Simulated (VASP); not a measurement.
# La2NiO4 (I4/mmm) in VASP: single point with r2SCAN+U

Aim: the single point of La2NiO4 with r2SCAN+U.

Program: VASP 6.6.1. These are calculated values, not measurements. Logs are shortened: lines on timing, memory, paths and dates and some standing lists are left out, and cuts for length are marked.

## 1. The cell of the first run

It takes space group I4/mmm (No. 139, tetragonal). The conventional cell has a = 3.896 Å, b = 3.896 Å, c = 12.733 Å, α = 90.00°, β = 90.00°, γ = 90.00°. Within 3.1 Å of La (site symmetry 4mm) lie 9 O at 2.35 to 2.80 Å. Within 2.6 Å of Ni (site symmetry 4/mmm) lie 6 O at 1.95 to 2.25 Å. O (site symmetry mmm) has 2 Ni at 1.95 Å and 4 La at 2.63 Å and 4 O at 2.75 Å within 2.8 Å. O (site symmetry 4mm) has 1 Ni at 2.25 Å and 5 La at 2.35 to 2.80 Å and 4 O at 2.98 Å within 3.0 Å.

## 2. Single point, r2SCAN+U

Input file POSCAR:

```
La2NiO4
1.0
   -1.9478235600      1.9478235600      6.3665486500
    1.9478235600     -1.9478235600      6.3665486500
    1.9478235600      1.9478235600     -6.3665486500
La Ni O
2 1 4
Direct
    0.3614000000      0.3614000000      0.0000000000
    0.6386000000      0.6386000000      0.0000000000
    0.0000000000      0.0000000000      0.0000000000
    0.5000000000      0.0000000000      0.5000000000
    0.0000000000      0.5000000000      0.5000000000
    0.1770000000      0.1770000000      0.0000000000
    0.8230000000      0.8230000000      0.0000000000
```

Input file INCAR.step1:

```
PREC = Accurate
ENCUT = 520
ISMEAR = -1
SIGMA = 0.1
LREAL = False
LASPH = True
NELM = 150
LMAXMIX = 6
LDAU = True
LDAUTYPE = 2
LDAUL = -1 2 -1
LDAUU = 0 1.89 0
LDAUJ = 0 0 0
NELECT = 57.0
NBANDS = 37
GGA = PE
ALGO = Normal
EDIFF = 1E-4
LWAVE = True
LCHARG = False
```

Input file INCAR.step2:

```
PREC = Accurate
ENCUT = 520
EDIFF = 1E-6
ISMEAR = -1
SIGMA = 0.1
LREAL = False
LASPH = True
NELM = 150
ALGO = Normal
ISIF = 2
LWAVE = False
LCHARG = False
LMAXMIX = 6
LDAU = True
LDAUTYPE = 2
LDAUL = -1 2 -1
LDAUU = 0 1.89 0
LDAUJ = 0 0 0
LDAUPRINT = 1
METAGGA = R2SCAN
LMIXTAU = True
NELECT = 57.0
NBANDS = 37
ISTART = 1
```

Input file KPOINTS:

```
regular mesh
0
Gamma
  6 6 6
```

Potentials or basis: VASP PAW PBE potentials, release 64 (La, Ni, O).

Run with:

```sh
cat potpaw_PBE.64/La/POTCAR potpaw_PBE.64/Ni/POTCAR potpaw_PBE.64/O/POTCAR > POTCAR
cp INCAR.step1 INCAR
mpirun -np 1 vasp_std > vasp.out
cp INCAR.step2 INCAR
mpirun -np 1 vasp_std > vasp.out
```

OUTCAR:

```text
PREC = Accurate
   ENCUT = 520
   EDIFF = 1E-6
   ISMEAR = -1
   LREAL = False
   LASPH = True
   NELM = 150
   ISIF = 2
   METAGGA = R2SCAN
   NELECT = 57.0
   ISTART = 1

 ion  position               nearest neighbor table
   1  0.361  0.361  0.000-   6 2.35   4 2.63   5 2.63   4 2.63   5 2.63   7 2.80   7 2.80   7 2.80
                             7 2.80   3 3.27   3 3.27   3 3.27   3 3.27   2 3.53
   2  0.639  0.639  0.000-   7 2.35   5 2.63   4 2.63   4 2.63   5 2.63   6 2.80   6 2.80   6 2.80
                             6 2.80   3 3.27   3 3.27   3 3.27   3 3.27   1 3.53
   3  0.000  0.000  0.000-   4 1.95   5 1.95   5 1.95   4 1.95   6 2.25   7 2.25   1 3.27   2 3.27
                             2 3.27   1 3.27   2 3.27   1 3.27   2 3.27   1 3.27
   4  0.500  0.000  0.500-   3 1.95   3 1.95   2 2.63   1 2.63   1 2.63   2 2.63
   5  0.000  0.500  0.500-   3 1.95   3 1.95   2 2.63   1 2.63   2 2.63   1 2.63
   6  0.177  0.177  0.000-   3 2.25   1 2.35   2 2.80   2 2.80   2 2.80   2 2.80
   7  0.823  0.823  0.000-   3 2.25   2 2.35   1 2.80   1 2.80   1 2.80   1 2.80

  LATTYP: Found a body centered tetragonal cell.
 ALAT       =     3.8956471200
 C/A-ratio  =     3.2685448419

  Lattice vectors:

 A1 = (  -1.9478235600,   1.9478235600,   6.3665486500)
 A2 = (   1.9478235600,  -1.9478235600,   6.3665486500)
 A3 = (   1.9478235600,   1.9478235600,  -6.3665486500)

Analysis of symmetry for initial positions (statically):
=====================================================================
 Subroutine PRICEL returns:
 Original cell was already a primitive cell.

 Routine SETGRP: Setting up the symmetry group for a
 body centered tetragonal supercell.

 Subroutine GETGRP returns: Found 16 space group operations
 (whereof 16 operations were pure point group operations)
 out of a pool of 16 trial point group operations.

The static configuration has the point symmetry D_4h.

Analysis of symmetry for dynamics (positions and initial velocities):
=====================================================================
 Subroutine PRICEL returns:
 Original cell was already a primitive cell.

 Routine SETGRP: Setting up the symmetry group for a
 body centered tetragonal supercell.

 Subroutine GETGRP returns: Found 16 space group operations
 (whereof 16 operations were pure point group operations)
 out of a pool of 16 trial point group operations.

The dynamic configuration has the point symmetry D_4h.

 Subroutine INISYM returns: Found 16 space group operations
 (whereof 16 operations are pure point group operations),
 and found     1 'primitive' translations

----------------------------------------------------------------------------------------

                                     Primitive cell

  volume of cell :      96.6192

  direct lattice vectors                    reciprocal lattice vectors
    -1.947823560  1.947823560  6.366548650     0.000000000  0.256696762  0.078535487
     1.947823560 -1.947823560  6.366548650     0.256696762  0.000000000  0.078535487
     1.947823560  1.947823560 -6.366548650     0.256696762  0.256696762  0.000000000

  length of vectors
     6.936928352  6.936928352  6.936928352     0.268441893  0.268441893  0.363024042

  position of ions in fractional coordinates (direct lattice)
     0.361400000  0.361400000  0.000000000
     0.638600000  0.638600000  0.000000000
     0.000000000  0.000000000  0.000000000
     0.500000000  0.000000000  0.500000000
     0.000000000  0.500000000  0.500000000
     0.177000000  0.177000000  0.000000000
     0.823000000  0.823000000  0.000000000

  ion indices of the primitive-cell ions
   primitive index   ion index
                 1           1
                 2           2
[... 71 lines left out ...]
   ISPIN  =      1    spin polarized calculation?
   LNONCOLLINEAR =      F non collinear calculations
   LSORBIT =      F    spin-orbit coupling
   LASPH  =      T    aspherical Exc in radial PAW
   ENCUT  =  520.0 eV  38.22 Ry    6.18 a.u.  12.90 12.90 12.90*2*pi/ulx,y,z
   NELM   =    150;   NELMIN=  2; NELMDL=  0     # of ELM steps
   EDIFF  = 0.1E-05   stopping-criterion for ELM
   LREAL  =      F    real-space projection
   EDIFFG = 0.1E-04   stopping-criterion for IOM
   NSW    =      0    number of steps for IOM
   IBRION =     -1    ionic relax: 0-MD 1-quasi-New 2-CG
   NFREE  =      0    steps in history (QN), initial steepest desc. (CG)
   ISIF   =      2    stress and relaxation
   ISYM   =      2    0-nonsym 1-usesym 2-fastsym
   POTIM  = 0.5000    time-step for ionic-motion
   TEBEG  =    0.0;   TEEND  =   0.0 temperature during run
   PSTRESS=    0.0 pullay stress
   NELECT =      57.0000    total number of electrons
   NUPDOWN=      -1.0000    fix difference up-down
   EMIN   =  10.00;   EMAX   =-10.00  energy-range for DOS
   EFERMI =   0.00;   METHOD = LEGACY
   ISMEAR =    -1;   SIGMA  =   0.10  broadening in eV -4-tet -1-fermi 0-gaus
   EFERMI_NEDOS =   21; number of points for ismear=-14 and -15
   IALGO  =     38    algorithm
   IMIX   =      4    mixing-type and parameters
     AMIX     =   0.40;   BMIX     =  1.00
     AMIX_MAG =   1.60;   BMIX_MAG =  1.00
  volume/ion in A,a.u.               =      13.80        93.15
  Fermi-wavevector in a.u.,A,eV,Ry     =   1.373026  2.594642 25.649700  1.885200
  Thomas-Fermi vector in A             =   2.498580
   LORBIT       =      0    0 simple, 1 ext, 2 COOP (PROOUT), +10 PAW based schemes
 LDA+U is selected, type is set to LDAUTYPE =  2
   angular momentum for each species LDAUL =    -1    2   -1
   U (eV)           for each species LDAUU =   0.0  1.9  0.0
   J (eV)           for each species LDAUJ =   0.0  0.0  0.0
   METAGGA = R2SCAN    functional components
   LHFCALC =     F    Hartree Fock is set to
   AEXX    =    0.0000 exact exchange contribution
   IVDW    =     0    specifies the selected vdW correction
   LEPSILON=     F    determine dielectric tensor
   LRPA    =     F    only Hartree local field effects (RPA)
 non-spin polarized calculation
  energy-cutoff  :      520.00
  volume of cell :       96.62
 maximum number of plane-waves:      2622
 NGX is ok and might be reduce to    54
   NGX = 25   NGY = 25   NGZ = 25

atom =   3  type =  2  l = 2

 onsite density matrix

spin component  1

  0.9629  0.0000 -0.0000  0.0000  0.0000
  0.0000  0.9371 -0.0000 -0.0000 -0.0000
 -0.0000 -0.0000  0.9366 -0.0000 -0.0000
  0.0000 -0.0000 -0.0000  0.9371 -0.0000
  0.0000 -0.0000 -0.0000 -0.0000  0.5661

spin component  2

  0.9629  0.0000 -0.0000  0.0000  0.0000
  0.0000  0.9371 -0.0000 -0.0000 -0.0000
 -0.0000 -0.0000  0.9366 -0.0000 -0.0000
  0.0000 -0.0000 -0.0000  0.9371 -0.0000
  0.0000 -0.0000 -0.0000 -0.0000  0.5661

 occupancies and eigenvectors

  o =  0.5661  v =  0.0000  0.0000 -0.0000 -0.0000 -1.0000  0.0000  0.0000  0.0000  0.0000  0.0000      0.0000  0.0000  0.0000  0.0000  0.0000  0.0000  0.0000  0.0000  0.0000  0.0000
  o =  0.5661  v =  0.0000  0.0000  0.0000  0.0000  0.0000  0.0000  0.0000 -0.0000 -0.0000 -1.0000      0.0000  0.0000  0.0000  0.0000  0.0000  0.0000  0.0000  0.0000  0.0000  0.0000
  o =  0.9366  v =  0.0000  0.0000 -1.0000  0.0000  0.0000  0.0000  0.0000  0.0000  0.0000  0.0000      0.0000  0.0000  0.0000  0.0000  0.0000  0.0000  0.0000  0.0000  0.0000  0.0000
  o =  0.9366  v =  0.0000  0.0000  0.0000  0.0000  0.0000  0.0000  0.0000 -1.0000  0.0000  0.0000      0.0000  0.0000  0.0000  0.0000  0.0000  0.0000  0.0000  0.0000  0.0000  0.0000
  o =  0.9371  v =  0.0000  0.0000  0.0000  0.0000  0.0000  0.0000 -0.9570 -0.0000  0.2902  0.0000      0.0000  0.0000  0.0000  0.0000  0.0000  0.0000  0.0000  0.0000  0.0000  0.0000
  o =  0.9371  v =  0.0000 -0.9570 -0.0000  0.2902  0.0000  0.0000  0.0000  0.0000  0.0000  0.0000      0.0000  0.0000  0.0000  0.0000  0.0000  0.0000  0.0000  0.0000  0.0000  0.0000
  o =  0.9371  v =  0.0000  0.0000  0.0000  0.0000  0.0000  0.0000 -0.2902 -0.0000 -0.9570 -0.0000      0.0000  0.0000  0.0000  0.0000  0.0000  0.0000  0.0000  0.0000  0.0000  0.0000
  o =  0.9371  v =  0.0000 -0.2902 -0.0000 -0.9570 -0.0000  0.0000  0.0000  0.0000  0.0000  0.0000      0.0000  0.0000  0.0000  0.0000  0.0000  0.0000  0.0000  0.0000  0.0000  0.0000
  o =  0.9629  v =  1.0000  0.0000  0.0000  0.0000  0.0000  0.0000  0.0000  0.0000  0.0000  0.0000      0.0000  0.0000  0.0000  0.0000  0.0000  0.0000  0.0000  0.0000  0.0000  0.0000
  o =  0.9629  v =  0.0000  0.0000  0.0000  0.0000  0.0000  1.0000  0.0000  0.0000  0.0000  0.0000      0.0000  0.0000  0.0000  0.0000  0.0000  0.0000  0.0000  0.0000  0.0000  0.0000

 number of electron      57.0000001 magnetization

 Free energy of the ion-electron system (eV)
  ---------------------------------------------------
  ext. energy  EPLUGINS =         0.00000000
  ---------------------------------------------------
  free energy    TOTEN  =      -104.77972363 eV

  energy without entropy =     -104.72967599  energy(sigma->0) =     -104.75469981

 E-fermi :  10.1800     XC(G=0): -11.9542

 val. band max:       10.1671200096   @ k =  -0.1667   0.1667   0.1667
 cond. band min:      10.1837060730   @ k =   0.1667   0.1667  -0.0000
 fundamental gap:      0.0165860634
 Fermi energy:        10.1800220691

 k-point     1 :       0.0000    0.0000    0.0000
  band No.  band energies     occupation
      1     -25.0330      2.00000
      2     -24.8353      2.00000
      3     -12.3784      2.00000
      4     -11.0275      2.00000
      5     -10.7718      2.00000
      6     -10.7020      2.00000
[... 949 lines left out ...]
     36      11.7169      0.00000
     37      11.8618      0.00000

 [... further k-points ...]

------------------------ aborting loop because EDIFF is reached ----------------------------------------

  FORCE on cell =-STRESS in cart. coord.  units (eV):
  Direction    XX          YY          ZZ          XY          YZ          ZX
  --------------------------------------------------------------------------------------
  -------------------------------------------------------------------------------------
  Total        6.0725543      6.0725543     12.5735130      0.0000000     -0.0000000      0.0000000
  in kB      100.6975038    100.6975038    208.4989796      0.0000000     -0.0000000      0.0000000
  external PRESSURE =     136.6313290 kB  Pullay stress =       0.0000000 kB

 VOLUME and BASIS-vectors are now :
 -----------------------------------------------------------------------------
  energy-cutoff  :      520.00
  volume of cell :       96.62
      direct lattice vectors                 reciprocal lattice vectors
    -1.947823560  1.947823560  6.366548650     0.000000000  0.256696762  0.078535487
     1.947823560 -1.947823560  6.366548650     0.256696762  0.000000000  0.078535487
     1.947823560  1.947823560 -6.366548650     0.256696762  0.256696762  0.000000000

 POSITION                                       TOTAL-FORCE (eV/Angst)
 -----------------------------------------------------------------------------------
      0.00000      0.00000      4.60174        -0.000000     -0.000000      0.407638
      0.00000      0.00000      8.13136         0.000000      0.000000     -0.407638
      0.00000      0.00000      0.00000        -0.000000     -0.000000     -0.000000
      0.00000      1.94782      0.00000        -0.000000     -0.000000     -0.000000
      1.94782      0.00000      0.00000        -0.000000     -0.000000     -0.000000
      0.00000      0.00000      2.25376         0.000000      0.000000      1.579383
      0.00000      0.00000     10.47934        -0.000000     -0.000000     -1.579383
 -----------------------------------------------------------------------------------
    total drift:                                0.000000     -0.000000     -0.000000

  FREE ENERGIE OF THE ION-ELECTRON SYSTEM (eV)
  ---------------------------------------------------
  free  energy   TOTEN  =      -104.7797236275 eV

  energy  without entropy=     -104.7296759861  energy(sigma->0) =     -104.75469981
```

It took 42 min on 1 thread of Intel Xeon Platinum 8259CL at 2.50GHz (Skylake/Cascade Lake), shared host; peak memory 0.52 GiB.

Results:

* Free energy: -104.7797 eV
* Largest force: 1.579 eV/Å

Forces on the atoms (eV/Å):
```
La   0.000  0.000  0.408
La   0.000  0.000 -0.408
Ni   0.000  0.000  0.000
O    0.000  0.000  0.000
O    0.000  0.000  0.000
O    0.000  0.000  1.579
O    0.000  0.000 -1.579
```

Eigenvalues of the final occupation matrices:
```tsv
site	spin	trace	eigenvalues
site 3 d	1	4.34	0.57 0.94 0.94 0.94 0.96
site 3 d	2	4.34	0.57 0.94 0.94 0.94 0.96
```

Caveat: the cell carries a net charge on a neutralising background, which shifts energy and pressure; the cell is charged against a uniform background, so pressure and absolute levels hang on convention; the PAW data sets were made with another functional, which shifts forces and pressure a little; spin-orbit coupling is left out, which moves the levels of the heavy elements; an odd number of electrons without spin polarisation forces a metal; a magnetic or distorted state may lie lower; the run has no spin polarisation; U without spin polarisation on a metal has little footing.
